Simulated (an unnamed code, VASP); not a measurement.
# Ti13Si23 in two plane-wave programs, part 2 of 2

Aim: how closely do two programs agree when they are given the same cell, functional and k mesh?  The structure shown is the end of the VASP relaxation below.

VASP 6.6.1 and the unnamed code.

So far: The structure; VASP: relaxation, LDA.

## Step 3: unnamed code: single point, LDA

Level of this step: the unnamed code beside VASP: Kohn-Sham DFT, plane waves, LDA (unnamed code).

The unnamed code runs on its default PAW (the set named soft_2) files.

The same cell, functional (in two slightly different forms), mesh and smearing now go to the unnamed code, which takes its cutoff from its data sets.

Input file input.yaml:

```yaml
crystal:
  lattice:
    - [1.7433414, 6.62236804, 3.5401535]
    - [1.7433414, -6.62236804, 3.5401535]
    - [10.46004838, 0.0, 0.0]
  atoms:
    - { symbol: Ti, position: [0.52359605, 0.72640362, 0.12499997] }
    - { symbol: Ti, position: [0.52106883, 0.72492319, 0.46028915] }
    - { symbol: Ti, position: [0.02622522, 0.22530745, 0.29738857] }
    - { symbol: Ti, position: [0.52507758, 0.72893156, 0.78971072] }
    - { symbol: Ti, position: [0.02189422, 0.22810568, 0.62500017] }
    - { symbol: Ti, position: [0.02469285, 0.22377504, 0.95261093] }
    - { symbol: Ti, position: [0.98352125, 0.78219484, 0.03921026] }
    - { symbol: Ti, position: [0.97575359, 0.77385418, 0.37581844] }
    - { symbol: Ti, position: [0.46780516, 0.26647939, 0.21078949] }
    - { symbol: Ti, position: [0.97682175, 0.77312128, 0.70753764] }
    - { symbol: Ti, position: [0.47687738, 0.27317698, 0.54246284] }
    - { symbol: Ti, position: [0.47614606, 0.27424605, 0.87418172] }
    - { symbol: Ti, position: [0.87453188, 0.3754687, 0.12499976], spin: 0.6 }
    - { symbol: Si, position: [0.87356852, 0.37733853, 0.45747485] }
    - { symbol: Si, position: [0.3737905, 0.87320676, 0.29242405] }
    - { symbol: Si, position: [0.87266124, 0.37643062, 0.79252538] }
    - { symbol: Si, position: [0.37391646, 0.87608329, 0.62500001] }
    - { symbol: Si, position: [0.37679294, 0.87620994, 0.95757597] }
    - { symbol: Si, position: [0.62282641, 0.11985941, 0.04089586], spin: 0.6 }
    - { symbol: Si, position: [0.62270208, 0.11996611, 0.37816244] }
    - { symbol: Si, position: [0.13014128, 0.62717469, 0.20910407], spin: 0.6 }
    - { symbol: Si, position: [0.62568863, 0.12523154, 0.70801454] }
    - { symbol: Si, position: [0.12476852, 0.62431067, 0.54198578] }
    - { symbol: Si, position: [0.13003455, 0.62729837, 0.87183702], spin: 0.6 }
    - { symbol: Si, position: [0.18390279, 0.0660974, 0.1249994] }
    - { symbol: Si, position: [0.18123801, 0.06532214, 0.46039482] }
    - { symbol: Si, position: [0.69250427, 0.56186135, 0.2864708] }
    - { symbol: Si, position: [0.18467797, 0.06876197, 0.78960587] }
    - { symbol: Si, position: [0.68464689, 0.56535324, 0.6249999] }
    - { symbol: Si, position: [0.6881394, 0.55749659, 0.96352908] }
    - { symbol: Si, position: [0.30881655, 0.43877488, 0.04187958] }
    - { symbol: Si, position: [0.32263093, 0.4374946, 0.3749695] }
    - { symbol: Si, position: [0.81122444, 0.94118334, 0.20812014] }
    - { symbol: Si, position: [0.31578461, 0.43697332, 0.70650801] }
    - { symbol: Si, position: [0.81302539, 0.9342137, 0.54349248] }
    - { symbol: Si, position: [0.81250581, 0.92736958, 0.87503079] }
hamiltonian:
  xc: lda
  pseudopotentials: { kind: paw }
magnetization:
  spin_polarized: true
kpoints:
  mp_grid: { grid: [4, 4, 3] }
scf:
  occupations: { method: methfessel_paxton, width: 0.2 }
  n_extra_bands: 16
output:
  forces: true
  eigenvalues: true
  write_density: true
  write_potential: true
  elf: true
  volumetric_format: npy
```

Started as:

```
dft run input.yaml --threads 8 --pin off --max-ram 18432MiB --backend cpu --events-out ev --progress --plain --runs-dir out
```

Numbers of over 12 decimals in the logs are rounded to 6 here.

What it wrote:

```text
Warning: the band count 140 (scf.n_extra_bands) hosts the net moment |M| = 2.4000 μB (N_el = 248) but caps the reachable moment at 2·n_bands − N_el = 32.0000 μB, below the 162 bands that the automatic rule leaves for it — a moment growing past the seed, or the majority channel's smearing tail, pins there with fewer empty majority states than that count leaves; raise or omit scf.n_extra_bands unless the cap is intended
scf.n_extra_bands = 16 over 124 filled bands (N_el = 248.0): the run solves 140 bands
Engine: dft, aarch64-unknown-linux-gnu
Pseudopotentials: kind: paw
Pseudopotential: Ti, paw, valence charge 12, recommended cutoff 420 eV (normal), Ti.paw
Pseudopotential: Si, paw, valence charge 4, recommended cutoff 420 eV (normal), Si.paw
Functional definition: SPW92
  exchange = slater_x
  correlation = pw_c
Crystal: 36 atoms, lattice volume = 490.455 Å³
Basis set: ecut = 420 eV, 9597 PW (Γ)
Bands: 140, of which v1, the nominal top of the filled ones, is band 124 counted from 1 (123 counted from 0)
Symmetry: 1 space group operations
Space group: P1 (ITA 1), of the structure as read, at distance tolerance 7.9e-5 Å
Magnetic group: BNS 1.1 (UNI 1), of the structure as read, at distance tolerance 7.9e-5 Å
k-points: 26 of 48 (time reversal used)
Non-local potential: Ti, projectors of the file, l = 0: 3, l = 1: 2, l = 2: 3, l = 3: 1
Non-local potential: Si, projectors of the file, l = 0: 2, l = 1: 2, l = 2: 2
PAW form: soft (Blöchl's): semilocal exchange-correlation on the pseudo side does not see the compensation charge
PAW frozen core: Ti, regenerated for the run's functional, and the local potential with it (the file was generated under x = pbe(κ = 0.804, μ = 0.219515), c = pbe(β = 0.066725))
PAW frozen core: Si, regenerated for the run's functional, and the local potential with it (the file was generated under x = pbe(κ = 0.804, μ = 0.219515), c = pbe(β = 0.066725))
PAW one-centre angular grid: Ti, 590 points (default); XC on 64 Gauss nodes
PAW one-centre angular grid: Si, 110 points (default); XC on 64 Gauss nodes
Initial density: superposition of atomic densities (chi_scale 0.1, normalization cell)
Starting moments: Σ|m| = 2.4 μB on 4 of 36 sites
Initial wavefunctions: pseudopotential atomic-orbital guess
Functional: x = slater, c = lda
SCF iter   1: F=—  HF=-45873.639407 eV  |F-HF|=—  |Δ(HF+E_count)|=         —  Δρ=2.14e-2 (↑2.14e-2 ↓1.85e-2)  dr2=8.97e0  dr2_m=1.89e-1  M=0.192 μB ∫|m|=0.432 μB  β_m=0.30  ethr=3.10e-3  ⟨swp⟩=6.1  Hψ=31795  notcnv=0
Mixer restart at iter 1: flushing history
preconditioner: auto → Kerker (q_TF=auto, 2.435 Å⁻¹)  [metal: Δε(μ)=0.002 eV  Ē_g=5.746 eV  σ=0.200 eV  W_gap=0.01  n_scr=108 (ndim 8)  ℏωp=20.1 eV  f_vac=0.000  D(μ)=12.13/eV (n_scr^D=82)]
spin=Collinear: Kerker preconditioning applied to the charge; magnetization (m = ρ↑ − ρ↓) channel mixes plain (no charge-response kernel on spin).
SCF iter   2: F=—  HF=-45874.506625 eV  |F-HF|=—  |Δ(HF+E_count)|=   8.67e-1  Δρ=1.48e-2 (↑1.48e-2 ↓1.35e-2)  dr2=4.76e0  dr2_m=1.01e-1  M=0.158 μB ∫|m|=0.351 μB  β_m=0.60  ethr=3.10e-3  ⟨swp⟩=2.0  Hψ=9307  notcnv=0  defer=85
SCF iter   3: F=—  HF=-45876.397475 eV  |F-HF|=—  |Δ(HF+E_count)|=    1.89e0  Δρ=7.97e-3 (↑7.55e-3 ↓7.97e-3)  dr2=3.00e0  dr2_m=5.49e-3  M=0.049 μB ∫|m|=0.124 μB  β_m=0.57  ethr=1.92e-3  ⟨swp⟩=2.3  Hψ=10528  notcnv=0  defer=85
SCF iter   4: F=—  HF=-45876.298579 eV  |F-HF|=—  |Δ(HF+E_count)|=   9.89e-2  Δρ=2.68e-3 (↑2.42e-3 ↓2.68e-3)  dr2=3.01e-1  dr2_m=4.73e-4  M=0.013 μB ∫|m|=0.050 μB  β_m=0.61  ethr=1.21e-3  ⟨swp⟩=2.5  Hψ=9473  notcnv=0  defer=85
SCF iter   5: F=—  HF=-45876.207709 eV  |F-HF|=—  |Δ(HF+E_count)|=   9.09e-2  Δρ=1.78e-3 (↑1.78e-3 ↓1.67e-3)  dr2=1.27e-1  dr2_m=4.88e-5  M=-0.001 μB ∫|m|=0.016 μB  β_m=0.58  ethr=1.21e-4  ⟨swp⟩=2.0  Hψ=11088  notcnv=0  defer=80
SCF iter   6: F=—  HF=-45876.233173 eV  |F-HF|=—  |Δ(HF+E_count)|=   2.55e-2  Δρ=5.50e-4 (↑5.50e-4 ↓5.26e-4)  dr2=9.91e-3  dr2_m=1.57e-5  M=-0.002 μB ∫|m|=0.009 μB  β_m=0.62  ethr=5.13e-5  ⟨swp⟩=2.0  Hψ=13348  notcnv=0  defer=72
SCF iter   7: F=—  HF=-45876.243005 eV  |F-HF|=—  |Δ(HF+E_count)|=   9.83e-3  Δρ=3.88e-4 (↑3.88e-4 ↓3.72e-4)  dr2=5.59e-3  dr2_m=3.63e-6  M=-0.001 μB ∫|m|=0.004 μB  β_m=0.62  ethr=4.00e-6  ⟨swp⟩=2.4  Hψ=13208  notcnv=0  defer=73
SCF iter   8: F=—  HF=-45876.244173 eV  |F-HF|=—  |Δ(HF+E_count)|=   1.17e-3  Δρ=2.22e-4 (↑2.22e-4 ↓2.07e-4)  dr2=1.86e-3  dr2_m=1.60e-6  M=-0.001 μB ∫|m|=0.003 μB  β_m=0.64  ethr=2.25e-6  ⟨swp⟩=2.0  Hψ=9267  notcnv=0  defer=73
SCF iter   9: F=—  HF=-45876.244441 eV  |F-HF|=—  |Δ(HF+E_count)|=   2.68e-4  Δρ=6.05e-5 (↑5.58e-5 ↓6.05e-5)  dr2=8.29e-5  dr2_m=2.31e-7  M=-0.000 μB ∫|m|=0.001 μB  β_m=0.82  ethr=7.50e-7  ⟨swp⟩=2.1  Hψ=9827  notcnv=0  defer=73
SCF iter  10: F=—  HF=-45876.244474 eV  |F-HF|=—  |Δ(HF+E_count)|=   3.33e-5  Δρ=3.82e-5 (↑3.82e-5 ↓3.80e-5)  dr2=5.88e-5  dr2_m=8.28e-9  M=-0.000 μB ∫|m|=0.000 μB  β_m=0.72  ethr=3.34e-8  ⟨swp⟩=2.0  Hψ=10405  notcnv=0  defer=73
SCF iter  11: F=—  HF=-45876.113145 eV  |F-HF|=—  |Δ(HF+E_count)|=         —  Δρ=2.40e-4 (↑2.39e-4 ↓2.40e-4)  dr2=2.51e-3  dr2_m=1.09e-8  M=-0.000 μB ∫|m|=0.000 μB  β_m=0.72  ethr=2.37e-8  ⟨swp⟩=2.1  Hψ=13947  notcnv=0  defer=73
Mixer restart at iter 11: flushing history
[...]
SCF iter  14: F=—  HF=-45876.112957 eV  |F-HF|=—  |Δ(HF+E_count)|=   9.77e-6  S|Δr|=    0.00e0  Δρ=3.35e-5 (↑3.35e-5 ↓3.33e-5)  dr2=4.09e-5  dr2_m=5.12e-10  M=-0.000 μB ∫|m|=0.000 μB  β_m=0.48  ethr=2.37e-8  ⟨swp⟩=2.0  Hψ=9541  notcnv=0  defer=73
SCF iter  15: F=—  HF=-45876.112953 eV  |F-HF|=—  |Δ(HF+E_count)|=   4.03e-6  S|Δr|=    0.00e0  Δρ=8.26e-6 (↑8.26e-6 ↓8.20e-6)  dr2=2.27e-6  dr2_m=1.39e-10  M=-0.000 μB ∫|m|=0.000 μB  β_m=0.49  ethr=1.65e-8  ⟨swp⟩=2.0  Hψ=8804  notcnv=0  defer=73
SCF iter  16: F=—  HF=-45876.112953 eV  |F-HF|=—  |Δ(HF+E_count)|=   2.91e-7  S|Δr|=    0.00e0  Δρ=3.16e-6 (↑3.16e-6 ↓3.10e-6)  dr2=2.19e-7  dr2_m=5.91e-11  M=-0.000 μB ∫|m|=0.000 μB  β_m=0.56  ethr=9.15e-10  ⟨swp⟩=2.0  Hψ=9264  notcnv=0  defer=73
SCF iter  17: F=-45876.112953 eV  HF=-45876.112953 eV  |F-HF|=5.78e-8  |Δ(HF+E_count)|=   4.56e-8  S|Δr|=    0.00e0  Δρ=1.44e-6 (↑1.37e-6 ↓1.44e-6)  dr2=6.59e-8  dr2_m=2.02e-11  M=-0.000 μB ∫|m|=0.000 μB  ethr=4.03e-11  ⟨swp⟩=17.7  Hψ=45150  notcnv=0
SCF 1 converged in 17 iterations: F = -45876.112953 eV  dr2 = 6.59e-8
  greatest PAW one-centre occupation: 0.999 electrons in one spin orbital (limit 2), on the Ti atom at site 12 (counted from 0), in its partial waves of l = 0
WARN: the starting moments were not kept: the SCF closed with an absolute magnetisation of 1.6e-5 μB, where they sum to 2.4 μB in size (4 sites). That is at most 0.1 of that sum. Measured as dr2_m measures the in/out step, that magnetisation stands 4.0e-11 eV from none, at or under the dr2_threshold of 1.0e-7 eV: it is no larger than a step whose dr2_m would equal this threshold. The system may hold no moment; this S [...]
this state was not tested for a lower state beside it, because cold or Methfessel-Paxton smearing, or corrected tetrahedra, fill the levels in a way that the test cannot read (fill_not_monotonic; see scf.lower_state_search)
SCF converged after 17 iterations
Magnetization: -0.0000 μB (124.0000 up, 124.0000 down)
Absolute magnetization: 0.0000 μB (∫|ρ↑−ρ↓|, with the PAW one-centre terms)
Spin contamination: 0.0000 ħ² per cell (⟨S²⟩ above its minimum at these occupations)
Per-site moments (μB) at R_I (Å): [(-3.6059370815239735e-8, 1.046992), (5.981595029437751e-8, 1.034699), (2.175156133514145e-9, 1.037557), (4.5049672558384095e-8, 1.034695), (-2.36490330864858e-7, 1.049607), (-3.2717002059748164e-8, 1.037552), (-1.6578814715179707e-7, 1.033599), (-1.1946665689338046e-7, 1.046755), (-1.8430743529581313e-7, 1.033602), (-1.820173916315457e-7, 1.042332), (-1.826851653320425e-7, 1.042331) [...]
Free energy (F): -45876.112953 eV
Harris-Foulkes:  -45876.112953 eV  (|F-HF|=5.78e-8)
Internal energy: -45876.102925 eV  (E = F + TS)
E sigma→0 (E₀):  -45876.110446 eV
Entropy (-TS):   -0.010028 eV (-0.279 meV/atom)
Fermi energy:    13.396597 eV
Step filling:    the computed levels leave a gap of 0.0000 eV = 0.0 smearing widths at the electron count; against every level under it full and every level over it empty, smearing changes F+E_penalty+E_count by +1.084 meV and its σ→0 estimate by +3.591 meV
--- Per-component energies (eV) ---
  E_band       = -1366.721946
  E_kinetic    = 4595.557613
  E_local      = -13125.957019  (includes V_loc(G=0)·N_el)
  E_nonlocal   = 777.065545
  E_hartree    = 5723.216427
  E_xc         = -2579.202221
  E_vxc        = -2746.271420  (∫ρ·V_xc dr)
  E_paw        = -24177.887005  (= ΣΔE_a)
  E_vpaw       = -2313.551936  (= ΣTr[D̂ρ^β])
  E_aug_tail   = 0.001445  (compensation charges beyond the density's cutoff)
  E_ewald      = -17095.074670
  E_core_change = 6.176961  (= ΣΔE_core)
  E_smearing   = -0.010028  (= −TS)
  E_closure    = -0.000000  (closes the sum)
  Σ components = -45876.112953   (vs F -45876.112953, Δ=0.00e0)
--- Forces (eV/Å), atoms counted from 1 ---
  atom   1  Ti     0.00000019    -0.01959393     0.00001238
  atom   2  Ti     0.01452666    -0.01685676    -0.01550491
  atom   3  Ti     0.04944127     0.03700853     0.00189987
  atom   4  Ti    -0.01451434    -0.01689870     0.01541366
  atom   5  Ti    -0.00003732    -0.00667206    -0.00002961
  atom   6  Ti    -0.04935686     0.03701121    -0.00193649
  atom   7  Ti     0.00135557    -0.03552999     0.04351168
  atom   8  Ti     0.01356469     0.01164187     0.00013896
  atom   9  Ti    -0.00134183    -0.03549248    -0.04354711
  atom  10  Ti    -0.01601274     0.01715941    -0.00207301
  atom  11  Ti     0.01603369     0.01715722     0.00219699
  atom  12  Ti    -0.01358506     0.01159213    -0.00007333
  atom  13  Ti     0.00002112    -0.01176140     0.00002391
  atom  14  Si     0.00013899    -0.00319490     0.00717149
  atom  15  Si     0.00295719     0.00267198    -0.00614297
  atom  16  Si    -0.00015140    -0.00322754    -0.00714818
  atom  17  Si    -0.00000542    -0.00082297     0.00001490
  atom  18  Si    -0.00294861     0.00272996     0.00615030
  atom  19  Si     0.02763887     0.00152070     0.01822088
  atom  20  Si    -0.01864544     0.00333565     0.02056066
  atom  21  Si    -0.02766292     0.00153773    -0.01830476
  atom  22  Si    -0.00793028     0.00336225     0.00299849
  atom  23  Si     0.00790246     0.00332141    -0.00299276
  atom  24  Si     0.01867570     0.00334082    -0.02057768
[...]
atom  29  Si    -0.00000134     0.00432620    -0.00007689
  atom  30  Si     0.01279176     0.03492801     0.00186739
  atom  31  Si     0.00136498    -0.02619706    -0.00196153
  atom  32  Si    -0.00470640    -0.00767133     0.00217055
  atom  33  Si    -0.00134634    -0.02617583     0.00202227
  atom  34  Si    -0.00041056    -0.03096194     0.00073236
  atom  35  Si     0.00039518    -0.03099606    -0.00052175
  atom  36  Si     0.00466621    -0.00767417    -0.00221779
  max |Σ_I F_I| component: 3.10e-6 eV/Å
--- Band table (eV; the first three rows and the last of 52) ---
  k-point 0 ↑: bands = [... 120 lower, 12.3926, 12.7929, 13.1298, 13.4359, 13.5587, 13.8414, 13.8773, 13.9112, ... 12 higher]
  k-point 1 ↑: bands = [... 120 lower, 12.6828, 12.7284, 12.9186, 13.4318, 13.5855, 13.7661, 13.9478, 14.0037, ... 12 higher]
  k-point 2 ↑: bands = [... 120 lower, 12.6060, 12.8418, 13.2391, 13.3684, 13.4810, 13.5307, 13.7175, 13.8767, ... 12 higher]
  k-point 25 ↓: bands = [... 120 lower, 12.8761, 12.9611, 13.0085, 13.2597, 13.3439, 13.5519, 13.7620, 13.8988, ... 12 higher]
```

The job ended after 5.4 min (8 threads of Arm Neoverse N1, shared host; peak memory 4.3 GiB).

## Step 4: Differences

Known differences besides the PAW data sets themselves: the two LDA forms differ slightly; the data sets hold 248 valence electrons in the unnamed code (default PAW (the set named soft_2) files) and 144 in VASP; the cutoff is 420 eV in the unnamed code and 300 eV in VASP (PREC = Normal, projectors in real space); the unnamed code makes its cores anew for this functional, VASP keeps those of its LDA data sets. Total energies have different zeros and are not compared.

At this near-relaxed geometry the largest component of a force difference is 52 meV/Å.

## Step 5: Looking for the cause

The difference is large enough to ask for its cause, so further runs change the set-up of one program at a time, as the table lists.

| run | r.m.s. force difference (meV/Å) |
| --- | --- |
| as above | 16 |
| cores kept as stored, as VASP does, whose cores stay as stored | 18 |
| unnamed code's larger PAW set (cutoff 910 eV) | 15 |
| norm-conserving potentials (cutoff 1143 eV) | 15 |

Wall times of the further runs, in the table's order: the unnamed code 5.2 min, the unnamed code 18 min and the unnamed code 19 min, on 8 threads of Arm Neoverse N1, shared host.

## Step 6: What came out

* r.m.s. force difference (single point, LDA): 16 meV/Å

The r.m.s. force difference is 16 meV/Å (single point, LDA), beyond the 12 meV/Å picked in this series as the mark of a large difference. For single point, LDA: no further run halves the r.m.s. force difference; only the unnamed code's side was varied, and the unnamed code's runs with other potentials lie closer to each other than to VASP, which for this quantity points to VASP's side; this was not tested here. How closely two codes agree says nothing of how well the functional describes the real material.

[Lines on the potential files, build, host, timing and source positions are cut from VASP's logs without a mark.]

[Logs are printed without paths, hosts, clocks, repeated set-up lines and the standing remarks that a program may print on its own settings, such as how far it seeks lower states.]

[Hosts, paths, dates, database ids (printed as entryN), source tags and the programs' standing remarks are cut or masked in the printed files.]
